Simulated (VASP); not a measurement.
Given:

```
Ca
1.0
    0.00000     2.66721     2.66721
    2.66721     0.00000     2.66721
    2.66721     2.66721     0.00000
Ca
1
Direct
  0.00000   0.00000   0.00000
```

Method: LDA (Ceperley-Alder, Perdew-Zunger), VASP's LDA PAW potentials (set 64) (plane waves; VASP 6.6.1). Settings: 530 eV cut-off, 11×11×11 Γ-centred mesh, first-order Methfessel-Paxton smearing of 0.10 eV, potentials Ca_sv.

Finite-difference elastic constants of metals are sensitive to mesh and smearing; the shear constants here come from a single mesh and smearing, with no convergence test.

Question: Give the elastic stiffness tensor with the ions relaxed (GPa, in the frame of the cell).

Answer: 
```csv
,xx,yy,zz,yz,xz,xy
xx,23.8,16.4,16.4,0.0,0.0,0.0
yy,16.4,23.8,16.4,0.0,0.0,0.0
zz,16.4,16.4,23.8,0.0,0.0,0.0
yz,0.0,0.0,0.0,11.0,0.0,0.0
xz,0.0,0.0,0.0,0.0,11.0,0.0
xy,0.0,0.0,0.0,0.0,0.0,11.0
```

Question: Predict the Hill bulk modulus, Hill shear modulus, Young's modulus, Poisson's ratio.

Answer: 
Hill bulk modulus: 18.9 GPa
Hill shear modulus: 7.1 GPa
Young's modulus: 19.0 GPa
Poisson's ratio: 0.332

Measured: C44 16.0 GPa (computed value off by -31.0 %), as given by Travis E. Jones et al., Physical Review Letters (2010), arXiv:1012.0803. The calculation is for a static lattice, while the measured C44 holds thermal and zero-point effects, which are part of the difference.

The compound is Ca in the fcc structure. The cell given above is already relaxed with this method; the relaxation changed the volume of the starting cell by -13 %.
